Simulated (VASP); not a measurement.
Here is a VASP 6.6.1 calculation.

INCAR

```
PREC = Accurate
ENCUT = 600
EDIFF = 1E-7
ISMEAR = 1
SIGMA = 0.1
LREAL = F
LASPH = T
NELM = 80
ALGO = Normal
ISIF = 3
LWAVE = F
LCHARG = F
METAGGA = R2SCAN
LMIXTAU = T
IBRION = 2
NSW = 90
EDIFFG = -0.005
KPAR = 2
```

KPOINTS

```
regular mesh
0
Gamma
  9 9 5
```

The input POSCAR:

```
BaSn5                                   
1.0
    5.3997769489     -0.0000000000      0.0000000000
   -2.6998884745      4.6763440125     -0.0000000000
   -0.0000000000      0.0000000000      7.2582493598
  Ba              Sn            
     1     5
Direct
     0.0000000000000000    1.0000000000000000    0.5000000000000000
     0.6666666699999979    0.3333333300000021    0.7969662676801990
     0.0000000000000000    0.0000000000000000    1.0000000000000000
     0.6666666699999979    0.3333333300000021    0.2030337323198012
     0.3333333300000021    0.6666666699999979    0.2030337323198012
     0.3333333300000021    0.6666666699999979    0.7969662676801990
```

Potentials or basis: VASP PAW PBE potentials, release 64 (Ba_sv, Sn_d).

The run is started by

```console
$ cat potpaw_PBE.64/Ba_sv/POTCAR potpaw_PBE.64/Sn_d/POTCAR > POTCAR
$ mpirun -np 2 vasp_std > vasp.out
```

(1) Estimate the relaxed cell.

(2) What does it give for the space group after relaxing (to 0.05 Å)?

## Answers

(1) a = 5.399 Å, b = 5.399 Å, c = 7.264 Å, α = 90.00°, β = 90.00°, γ = 120.00°.

(2) P6/mmm (No. 191).

Cost: the r2SCAN cell relaxation behind this (6 atoms in its input) took 19 min (wall time) on 2 MPI ranks of Intel Xeon 6975P-C (Granite Rapids). The host was shared with other jobs.
